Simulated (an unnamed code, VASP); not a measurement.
## Cross-check of BiTeBr between VASP and the unnamed code

One calculation is typed for both programs; each brings its own data sets and cutoff. How far apart do they land? The cell is taken from a series of VASP runs on this material, whose earlier steps may have relaxed, scaled or displaced it; both programs get it as it stands. Other levels of theory on this material are compared in a session of their own.

Calculated with the unnamed code; plane waves, with VASP 6.6.1 beside it; band structure at PBE and band structure at LDA.

### Step 1. The structure

It takes space group P3m1 (No. 156, trigonal). The conventional cell has a = 4.310 Å, b = 4.310 Å, c = 6.808 Å, α = 90.00°, β = 90.00°, γ = 120.00°. Nearest to Bi lie 3 Te at 3.02 Å and 3 Br at 3.07 Å. Nearest to Te lie 3 Bi at 3.02 Å. Br has 3 Bi at 3.07 Å nearest. Farther neighbours and most contacts between anions are not listed.

### Step 2. VASP: band structure, PBE

The same path points are solved in both programs, so levels can be compared one by one.

Lines of VASP's logs that name or quote its potential files are left out.

INCAR

```
SYSTEM = BiTeBr
PREC = Accurate
ENCUT = 350
EDIFF = 1E-06
NELM = 100
ISMEAR = 0
SIGMA = 0.03
LREAL = .FALSE.
ALGO = Normal
GGA = PE
NBANDS = 27
LORBIT = 11
LWAVE = .FALSE.
LCHARG = .FALSE.
KPAR = 4
LASPH = .TRUE.
```

POSCAR

```
BiTeBr
1.0
    4.3096251506      0.0000000000      0.0000000000
   -2.1548125753      3.7322448612      0.0000000000
    0.0000000000      0.0000000000      6.8077732200
Bi Te Br
1 1 1
Direct
    0.0000000000      0.0000000000      0.0043667971
    0.3333333333      0.6666666667      0.2563603886
    0.6666666667      0.3333333333      0.7392728142
```

KPOINTS

```
Automatic mesh
0
Gamma
6 6 4
0 0 0
```

KPOINTS_OPT

```
Line mode
10
Line-mode
Reciprocal
  0.00000000   0.00000000   0.00000000 GAMMA
  0.50000000   0.00000000   0.00000000 M

  0.50000000   0.00000000   0.00000000 M
  0.33333333   0.33333333   0.00000000 K

  0.33333333   0.33333333   0.00000000 K
  0.00000000   0.00000000   0.00000000 GAMMA

  0.00000000   0.00000000   0.00000000 GAMMA
  0.00000000   0.00000000   0.50000000 A

  0.00000000   0.00000000   0.50000000 A
  0.50000000   0.00000000   0.50000000 L

  0.50000000   0.00000000   0.50000000 L
  0.33333333   0.33333333   0.50000000 H

  0.33333333   0.33333333   0.50000000 H
  0.00000000   0.00000000   0.50000000 A

  0.50000000   0.00000000   0.50000000 L
  0.50000000   0.00000000   0.00000000 M

  0.33333333   0.33333333   0.00000000 K
  0.33333333   0.33333333   0.50000000 H
```

Potentials, in the order of the species: Bi_d, Te and Br (PBE family, release 64).

Run with:

```bash
> mpirun -np 4 vasp_std
```

Numbers of over 12 decimals in the logs are rounded to 6 here.

What it wrote:

```text
[banner, memory and clock lines left out]
running    4 mpi-ranks, on    1 nodes
 distrk:  each k-point on    1 cores,    4 groups
 distr:  one band on    1 cores,    1 groups

 POSCAR found type information on POSCAR BiTeBr
 POSCAR found :  3 types and       3 ions
 LDA part: xc-table for (Slater+PW92), standard interpolation
 POSCAR, INCAR and KPOINTS ok, starting setup
 FFT: planning ... GRIDC
 FFT: planning ... GRID_SOFT
 FFT: planning ... GRID
 WAVECAR not read
 entering main loop
       N       E                     dE             d eps       ncg     rms          rms(c)
DAV:   1     0.198835031554E+03    0.19884E+03   -0.98064E+03  1320   0.715E+02
DAV:   2     0.860759360472E+01   -0.19023E+03   -0.18059E+03  1452   0.223E+02
DAV:   3    -0.994263944270E+01   -0.18550E+02   -0.18395E+02  1596   0.803E+01
DAV:   4    -0.104447320868E+02   -0.50209E+00   -0.50176E+00  1530   0.154E+01
DAV:   5    -0.104651940021E+02   -0.20462E-01   -0.20460E-01  1915   0.281E+00    0.505E+00
DAV:   6    -0.101592846338E+02    0.30591E+00   -0.77930E-01  1622   0.406E+00    0.344E+00
DAV:   7    -0.101602686995E+02   -0.98407E-03   -0.22271E-01  1604   0.168E+00    0.142E+00
DAV:   8    -0.101616998065E+02   -0.14311E-02   -0.16386E-02  1576   0.720E-01    0.453E-01
DAV:   9    -0.101624914587E+02   -0.79165E-03   -0.27059E-03  1449   0.271E-01    0.892E-02
DAV:  10    -0.101625527612E+02   -0.61303E-04   -0.18870E-04  1859   0.631E-02    0.552E-02
DAV:  11    -0.101626037743E+02   -0.51013E-04   -0.83499E-05  1404   0.381E-02    0.166E-02
DAV:  12    -0.101626042647E+02   -0.49045E-06   -0.47032E-06  1699   0.109E-02
   1 F= -.10162604E+02 E0= -.10162604E+02  d E =-.260456E-11
 Start KPOINTS_OPT (optional k-point list driver)
k-point batch [1-24\90]
       N       E                     dE             ncg
DAV:   1    -0.621576692268E+03   -0.13242E+05     1312
DAV:   2    -0.511483703529E+04   -0.44933E+04     1473
DAV:   3    -0.556692274561E+04   -0.45209E+03     1582
DAV:   4    -0.557964054609E+04   -0.12718E+02     1557
DAV:   5    -0.558016323939E+04   -0.52269E+00     1926
DAV:   6    -0.558017511029E+04   -0.11871E-01     1674
DAV:   7    -0.558017534202E+04   -0.23173E-03     1971
DAV:   8    -0.558017534425E+04   -0.22241E-05     1261
DAV:   9    -0.558017534449E+04   -0.23857E-06     1099
[...]
k-point batch [73-90\90]
       N       E                     dE             ncg
DAV:   1     0.174371441323E+04   -0.13216E+05      980
DAV:   2    -0.163557376996E+04   -0.33793E+04     1139
DAV:   3    -0.196302609546E+04   -0.32745E+03     1205
DAV:   4    -0.197172625766E+04   -0.87002E+01     1208
DAV:   5    -0.197208078096E+04   -0.35452E+00     1447
DAV:   6    -0.197208929917E+04   -0.85182E-02     1285
DAV:   7    -0.197208938915E+04   -0.89982E-04     1479
DAV:   8    -0.197208939021E+04   -0.10605E-05      962
DAV:   9    -0.197208939040E+04   -0.19597E-06      855
```

OUTCAR, selected parts (step 2):

```text
ion  position               nearest neighbor table
   1  0.000  0.000  0.004-   2 3.02   2 3.02   2 3.02   3 3.07   3 3.07   3 3.07
   2  0.333  0.667  0.256-   1 3.02   1 3.02   1 3.02
   3  0.667  0.333  0.739-   1 3.07   1 3.07   1 3.07

  LATTYP: Found a hexagonal cell.
 ALAT       =     4.3096251506
 C/A-ratio  =     1.5796671363

 Subroutine GETGRP returns: Found  6 space group operations
 (whereof  6 operations were pure point group operations)

The static configuration has the point symmetry C_3v.

 Found     24 irreducible k-points:

   k-points           NKPTS =     24   k-points in BZ     NKDIM =     24   number of bands    NBANDS=     27

   dimension x,y,z NGX =    28 NGY =   28 NGZ =   42
   dimension x,y,z NGXF=    56 NGYF=   56 NGZF=   84

   ENCUT  =  350.0 eV  25.72 Ry    5.07 a.u.   6.57  6.57 10.38*2*pi/ulx,y,z

   NELECT =      28.0000    total number of electrons

 k-points in reciprocal lattice and weights: Automatic mesh
   0.00000000  0.00000000  0.00000000       0.007
   0.16666667 -0.00000000  0.00000000       0.042
   0.33333333 -0.00000000  0.00000000       0.042
   0.50000000  0.00000000  0.00000000       0.021
   0.16666667  0.16666667  0.00000000       0.042
   0.33333333  0.16666667  0.00000000       0.083
   0.33333333  0.33333333  0.00000000       0.014
   0.00000000  0.00000000  0.25000000       0.014
   0.16666667 -0.00000000  0.25000000       0.042
[...]
0.33333333  0.16666667  0.50000000       0.083
   0.33333333  0.33333333  0.50000000       0.014

 average (electrostatic) potential at core
       1-107.6363       2 -90.4641       3 -61.8784

 E-fermi :   3.1277

 k-point     1 :       0.0000    0.0000    0.0000
  band No.  band energies     occupation
    ...
     10       1.1998      2.00000
     11       1.1998      2.00000
     12       2.4106      2.00000
     13       2.5153      2.00000
     14       2.5153      2.00000
     15       4.6300      0.00000
     16       5.5357      0.00000
     17       5.5357      0.00000
     18       9.4107      0.00000
     19      10.4755      0.00000
    ...

 k-point     2 :       0.1667   -0.0000    0.0000
  band No.  band energies     occupation
    ...
     10       0.8892      2.00000
     11       0.9243      2.00000
     12       2.2004      2.00000
     13       2.4070      2.00000
     14       2.8218      2.00000
     15       4.9609      0.00000
     16       5.7900      0.00000
     17       5.8456      0.00000
     18       9.2442      0.00000
     19      10.2359      0.00000
    ...

 k-point     3 :       0.3333   -0.0000    0.0000
  band No.  band energies     occupation
    ...
     10       0.1896      2.00000
     11       0.4717      2.00000
     12       1.7148      2.00000
     13       2.2200      2.00000
     14       2.5792      2.00000
     15       5.0973      0.00000
     16       6.1931      0.00000
     17       6.7871      0.00000
     18       8.3785      0.00000
     19      10.6237      0.00000
    ...

  Total        0.9136808      0.9136808      1.0946686      0.0000000      0.0000000      0.0000000
  in kB       13.3687365     13.3687365     16.0169030      0.0000000      0.0000000      0.0000000
  external PRESSURE =      14.2514586 kB  Pullay stress =       0.0000000 kB

  energy-cutoff  :      350.00
  volume of cell :      109.50
      direct lattice vectors                 reciprocal lattice vectors
     4.309625151  0.000000000  0.000000000     0.232038742  0.133967630  0.000000000
    -2.154812575  3.732244861  0.000000000     0.000000000  0.267935261  0.000000000
     0.000000000  0.000000000  6.807773220     0.000000000  0.000000000  0.146890910

 POSITION                                       TOTAL-FORCE (eV/Angst)
 -----------------------------------------------------------------------------------
      0.00000      0.00000      0.02973         0.000000      0.000000     -0.035482
     -0.00000      2.48816      1.74524         0.000000     -0.000000      0.283288
      2.15481      1.24408      5.03280        -0.000000     -0.000000     -0.247805
 -----------------------------------------------------------------------------------
    total drift:                                0.000000     -0.000000     -0.000945

  FREE ENERGIE OF THE ION-ELECTRON SYSTEM (eV)
  ---------------------------------------------------
  free  energy   TOTEN  =       -10.1626042647 eV

  energy  without entropy=      -10.1626042647  energy(sigma->0) =      -10.16260426

 total charge
# of ion       s       p       d       tot
------------------------------------------
    1        1.625   1.065   9.952  12.643
    2        1.397   1.944   0.021   3.362
    3        1.620   3.209   0.012   4.841
--------------------------------------------------
tot          4.641   6.219   9.985  20.846

[... 3 further parts left out ...]
```

The run ends at a pressure of 1.43 GPa, with forces up to 0.28 eV/Å.

### Step 3. The unnamed code: band structure, PBE

The unnamed code runs on its default PAW (the set named soft_2) files.

The same cell, functional, mesh and smearing now go to the unnamed code, which takes its cutoff from its data sets.

input.yaml

```yaml
crystal:
  lattice:
    - [4.3096251506, 0.0, 0.0]
    - [-2.1548125753, 3.7322448612, 0.0]
    - [0.0, 0.0, 6.80777322]
  atoms:
    - { symbol: Bi, position: [0.0, 0.0, 0.0043667971] }
    - { symbol: Te, position: [0.3333333333, 0.6666666667, 0.2563603886] }
    - { symbol: Br, position: [0.6666666667, 0.3333333333, 0.7392728142] }
hamiltonian:
  xc: pbe
  pseudopotentials: { kind: paw }
kpoints:
  mp_grid: { grid: [6, 6, 4] }
  band_path:
    path:
      - [0.0, 0.0, 0.0]
      - [0.16667, 0.0, 0.0]
      - [0.33333, 0.0, 0.0]
      - [0.5, 0.0, 0.0]
      - [0.46296, 0.07407, 0.0]
      - [0.40741, 0.18519, 0.0]
      - [0.35185, 0.2963, 0.0]
      - [0.2963, 0.2963, 0.0]
      - [0.18519, 0.18519, 0.0]
      - [0.07407, 0.07407, 0.0]
      - [0.0, 0.0, 0.0]
      - [0.0, 0.0, 0.16667]
      - [0.0, 0.0, 0.33333]
      - [0.0, 0.0, 0.5]
      - [0.11111, 0.0, 0.5]
      - [0.33333, 0.0, 0.5]
      - [0.5, 0.0, 0.5]
      - [0.46296, 0.07407, 0.5]
      - [0.40741, 0.18519, 0.5]
      - [0.35185, 0.2963, 0.5]
      - [0.2963, 0.2963, 0.5]
      - [0.18519, 0.18519, 0.5]
      - [0.07407, 0.07407, 0.5]
      - [0.03704, 0.03704, 0.5]
      - [0.5, 0.0, 0.5]
      - [0.5, 0.0, 0.33333]
      - [0.5, 0.0, 0.16667]
      - [0.5, 0.0, 0.0]
      - [0.33333, 0.33333, 0.11111]
      - [0.33333, 0.33333, 0.27778]
      - [0.33333, 0.33333, 0.5]
    npoints: 1
scf:
  occupations: { method: gaussian, width: 0.03 }
  n_extra_bands: 7
output:
  forces: true
  stress: true
  eigenvalues: true
  write_density: true
  write_potential: true
  elf: true
  volumetric_format: npy
```

Run with:

```bash
> dft run input.yaml --threads 2 --pin off --max-ram 4608MiB --backend cpu --events-out ev --progress --plain --runs-dir out
```

What it wrote:

```text
scf.n_extra_bands = 7 over 19 filled bands (N_el = 38.0): the run solves 26 bands
Engine: dft, aarch64-unknown-linux-gnu
Pseudopotentials: kind: paw
Pseudopotential: Bi, paw, valence charge 15, recommended cutoff 420 eV (normal), Bi.paw
Pseudopotential: Te, paw, valence charge 16, recommended cutoff 420 eV (normal), Te.paw
Pseudopotential: Br, paw, valence charge 7, recommended cutoff 420 eV (normal), Br.paw
Functional definition: PBE
  parameter kappa = 0.804
  parameter beta = 0.066725
  exchange = pbe_x(kappa = kappa, mu = beta*pi^2/3)
  correlation = pbe_c(beta = beta)
Crystal: 3 atoms, lattice volume = 109.500 Å³
Basis set: ecut = 420 eV, 2153 PW (Γ), exchange–correlation on 60×60×96 points (8 copies of the dense FFT grid, shifted against one another)
Bands: 26, of which v1, the nominal top of the filled ones, is band 19 counted from 1 (18 counted from 0)
Symmetry: 6 space group operations
Space group: P3m1 (ITA 156), of the structure as read, at distance tolerance 4.8e-5 Å
k-points: 24 of 144 (time reversal used)
Non-local potential: Bi, projectors of the file, l = 0: 2, l = 1: 2, l = 2: 2, l = 3: 2
Non-local potential: Te, projectors of the file, l = 0: 2, l = 1: 2, l = 2: 2, l = 3: 2
Non-local potential: Br, projectors of the file, l = 0: 2, l = 1: 2, l = 2: 2
PAW form: soft (Blöchl's): semilocal exchange-correlation on the pseudo side does not see the compensation charge
PAW one-centre angular grid: Bi, 590 points (default); XC on 64 Gauss nodes
PAW one-centre angular grid: Te, 590 points (default); XC on 64 Gauss nodes
PAW one-centre angular grid: Br, 110 points (default); XC on 64 Gauss nodes
Initial density: superposition of atomic densities (neutral atoms: chi_scale 0, normalization atom), corrected by the library's trained network
Initial wavefunctions: pseudopotential atomic-orbital guess
Functional: x = pbe(κ = 0.804, μ = 0.219515), c = pbe(β = 0.066725)
SCF iter   1: F=—  HF=-22161.187816 eV  |F-HF|=—  |Δ(HF+E_count)|=         —  Δρ=1.60e-3  dr2=5.49e-3  ethr=1.77e-3  ⟨swp⟩=8.7  Hψ=3490  notcnv=0
preconditioner: auto → Resta (q_TF=auto, 2.287 Å⁻¹)  ε∞=3.0  [insulator: Δε(μ)=1.308 eV  Ē_g=10.708 eV  σ=0.030 eV  W_gap=1.00  n_scr=22 (ndim 8)  ℏωp=15.1 eV  f_vac=0.083  D(μ)=0.00/eV (n_scr^D=0)  ε∞_Penn≈3.0]
SCF iter   2: F=—  HF=-22161.185655 eV  |F-HF|=—  |Δ(HF+E_count)|=   2.16e-3  Δρ=6.45e-4  dr2=3.13e-4  ethr=1.44e-5  ⟨swp⟩=2.2  Hψ=1290  notcnv=0  defer=62
SCF iter   3: F=—  HF=-22161.185849 eV  |F-HF|=—  |Δ(HF+E_count)|=   1.95e-4  Δρ=3.47e-4  dr2=8.60e-5  ethr=8.23e-7  ⟨swp⟩=2.4  Hψ=842  notcnv=0  defer=62
SCF iter   4: F=—  HF=-22161.185993 eV  |F-HF|=—  |Δ(HF+E_count)|=   1.43e-4  Δρ=5.85e-5  dr2=9.43e-6  ethr=2.26e-7  ⟨swp⟩=2.8  Hψ=1006  notcnv=0  defer=62
SCF iter   5: F=—  HF=-22161.185995 eV  |F-HF|=—  |Δ(HF+E_count)|=   2.31e-6  Δρ=2.74e-5  dr2=1.44e-6  ethr=2.48e-8  ⟨swp⟩=2.1  Hψ=947  notcnv=0  defer=62
SCF iter   6: F=-22161.185996 eV  HF=-22161.185996 eV  |F-HF|=1.41e-7  |Δ(HF+E_count)|=   1.23e-6  Δρ=7.44e-6  dr2=9.60e-8  ethr=2.63e-10  ⟨swp⟩=14.2  Hψ=5255  notcnv=0
SCF 1 converged in 6 iterations: F = -22161.185996 eV  dr2 = 9.60e-8
  greatest PAW one-centre occupation: 0.998 electrons in one spin orbital (limit 2), on the Te atom at site 1 (counted from 0), in its partial waves of l = 2
NSCF: frozen V_eff on 31 k-points
SCF converged after 6 iterations
Free energy (F): -22161.185996 eV
Harris-Foulkes:  -22161.185996 eV  (|F-HF|=1.41e-7)
Internal energy: -22161.185996 eV  (E = F + TS)
E sigma→0 (E₀):  -22161.185996 eV
Fermi energy:    6.204607 eV
--- Per-component energies (eV) ---
  E_band       = -462.478831
  E_kinetic    = 614.428822
  E_local      = -3836.770669  (includes V_loc(G=0)·N_el)
  E_nonlocal   = 321.730778
  E_hartree    = 1733.561720
  E_xc         = -540.167823
  E_vxc        = -351.770281  (∫ρ·V_xc dr)
  E_paw        = -17571.602553  (= ΣΔE_a)
  E_vpaw       = -677.221636  (= ΣTr[D̂ρ^β])
  E_aug_tail   = -0.000615  (compensation charges beyond the density's cutoff)
  E_ewald      = -2882.365656
  E_smearing   = -0.000000  (= −TS)
  E_closure    = 0.000000  (closes the sum)
  Σ components = -22161.185996   (vs F -22161.185996, Δ=0.00e0)
--- Forces (eV/Å), atoms counted from 1 ---
  atom   1  Bi     0.00000000    -0.00000000    -0.02029593
  atom   2  Te     0.00000000     0.00000000     0.26813148
  atom   3  Br     0.00000000     0.00000000    -0.24772280
  max |Σ_I F_I| component: 1.13e-4 eV/Å
--- Stress (GPa, compression-positive) ---
        1.517789       0.000000       0.000000
        0.000000       1.517789      -0.000000
        0.000000      -0.000000       1.764167
  P = ⅓ Tr σ = 1.5999 GPa (15.999 kbar)
--- Band table (eV; the first three rows and the last of 24) ---
  k-point 0: bands = [... 15 lower, 3.7466, 4.9505, 5.0664, 5.0664, 7.1936, 8.0861, 8.0861, 11.9598, ... 3 higher]
  k-point 1: bands = [... 15 lower, 3.7389, 5.1033, 5.1033, 5.2659, 7.0400, 8.0031, 8.0031, 12.1170, ... 3 higher]
  k-point 2: bands = [... 15 lower, 3.7314, 5.1411, 5.1411, 5.5515, 6.8577, 7.9210, 7.9210, 12.0185, ... 3 higher]
  k-point 23: bands = [... 15 lower, 2.1890, 4.3880, 4.8148, 5.1830, 8.0681, 8.9253, 9.2823, 12.8164, ... 3 higher]
```

It took 11 s on 2 threads of Arm Neoverse N1, shared host; peak memory 0.38 GiB; 22 s of CPU time.

### Step 4. Differences

Known differences besides the potentials themselves: the data sets hold 38 valence electrons in the unnamed code (default PAW (the set named soft_2) files) and 28 in VASP; the cutoff is 420 eV in the unnamed code and 350 eV in VASP. Total energies have different zeros and are not compared.

Compared:

```tsv
quantity	unnamed code	VASP	difference
pressure (GPa)	1.60	1.43	+0.17
gap over the path points (eV)	1.244	1.232	+0.012
```

Forces (eV/Å; atoms numbered as in POSCAR):

```tsv
atom	unnamed code x, y, z	VASP x, y, z
Bi1	0.000, 0.000, -0.020	0.000, 0.000, -0.035
Te2	0.000, 0.000, 0.268	0.000, 0.000, 0.283
Br3	0.000, 0.000, -0.248	0.000, 0.000, -0.248
```

Levels at points of the path, from each program's valence-band top (eV; 4 filled, then empty):

```tsv
k (reciprocal lattice)	unnamed code	VASP
0.000 0.000 0.000	-1.87 -0.66 -0.55 -0.55 1.58 2.47 2.47	-1.87 -0.66 -0.55 -0.55 1.56 2.47 2.47
0.167 0.000 0.000	-2.14 -0.86 -0.66 -0.25 1.90 2.73 2.78	-2.14 -0.87 -0.66 -0.25 1.89 2.72 2.78
0.333 0.000 0.000	-2.59 -1.35 -0.84 -0.49 2.04 3.13 3.72	-2.60 -1.35 -0.85 -0.49 2.03 3.12 3.72
0.500 0.000 0.000	-2.79 -1.82 -0.93 -0.62 2.08 3.19 4.15	-2.79 -1.82 -0.93 -0.62 2.07 3.19 4.14
0.463 0.074 0.000	-2.84 -1.80 -1.11 -0.60 2.33 3.20 4.15	-2.84 -1.80 -1.11 -0.60 2.32 3.20 4.15
0.407 0.185 0.000	-2.92 -1.80 -1.53 -0.72 3.25 3.29 4.15	-2.92 -1.81 -1.53 -0.72 3.24 3.29 4.15
0.352 0.296 0.000	-3.11 -1.96 -1.55 -0.92 3.42 3.99 4.13	-3.11 -1.96 -1.55 -0.92 3.41 3.98 4.12
0.296 0.296 0.000	-2.98 -1.98 -1.50 -0.88 3.38 3.95 4.03	-2.98 -1.98 -1.50 -0.88 3.38 3.95 4.02
0.185 0.185 0.000	-2.25 -1.60 -0.97 -0.42 2.86 2.92 3.46	-2.25 -1.61 -0.97 -0.42 2.86 2.91 3.46
0.074 0.074 0.000	-1.84 -0.77 -0.68 -0.31 2.12 2.25 2.73	-1.85 -0.78 -0.68 -0.31 2.10 2.24 2.73
```

The forces differ by 7.2 meV/Å r.m.s., which is 5.7 % of the r.m.s. force of 0.13 eV/Å (both taken over all components). Among the levels compared at these points, filled levels agree within 9 meV and empty ones within 18 meV.

(Part 1 of 2 ends here.)

[Lines on the potential files, build, host, timing and source positions are cut from VASP's logs without a mark.]

[Logs are printed without paths, hosts, clocks, repeated set-up lines and the standing remarks that a program may print on its own settings, such as how far it seeks lower states.]

[Hosts, paths, dates, database ids (printed as entryN), source tags and the programs' standing remarks are cut or masked in the printed files.]
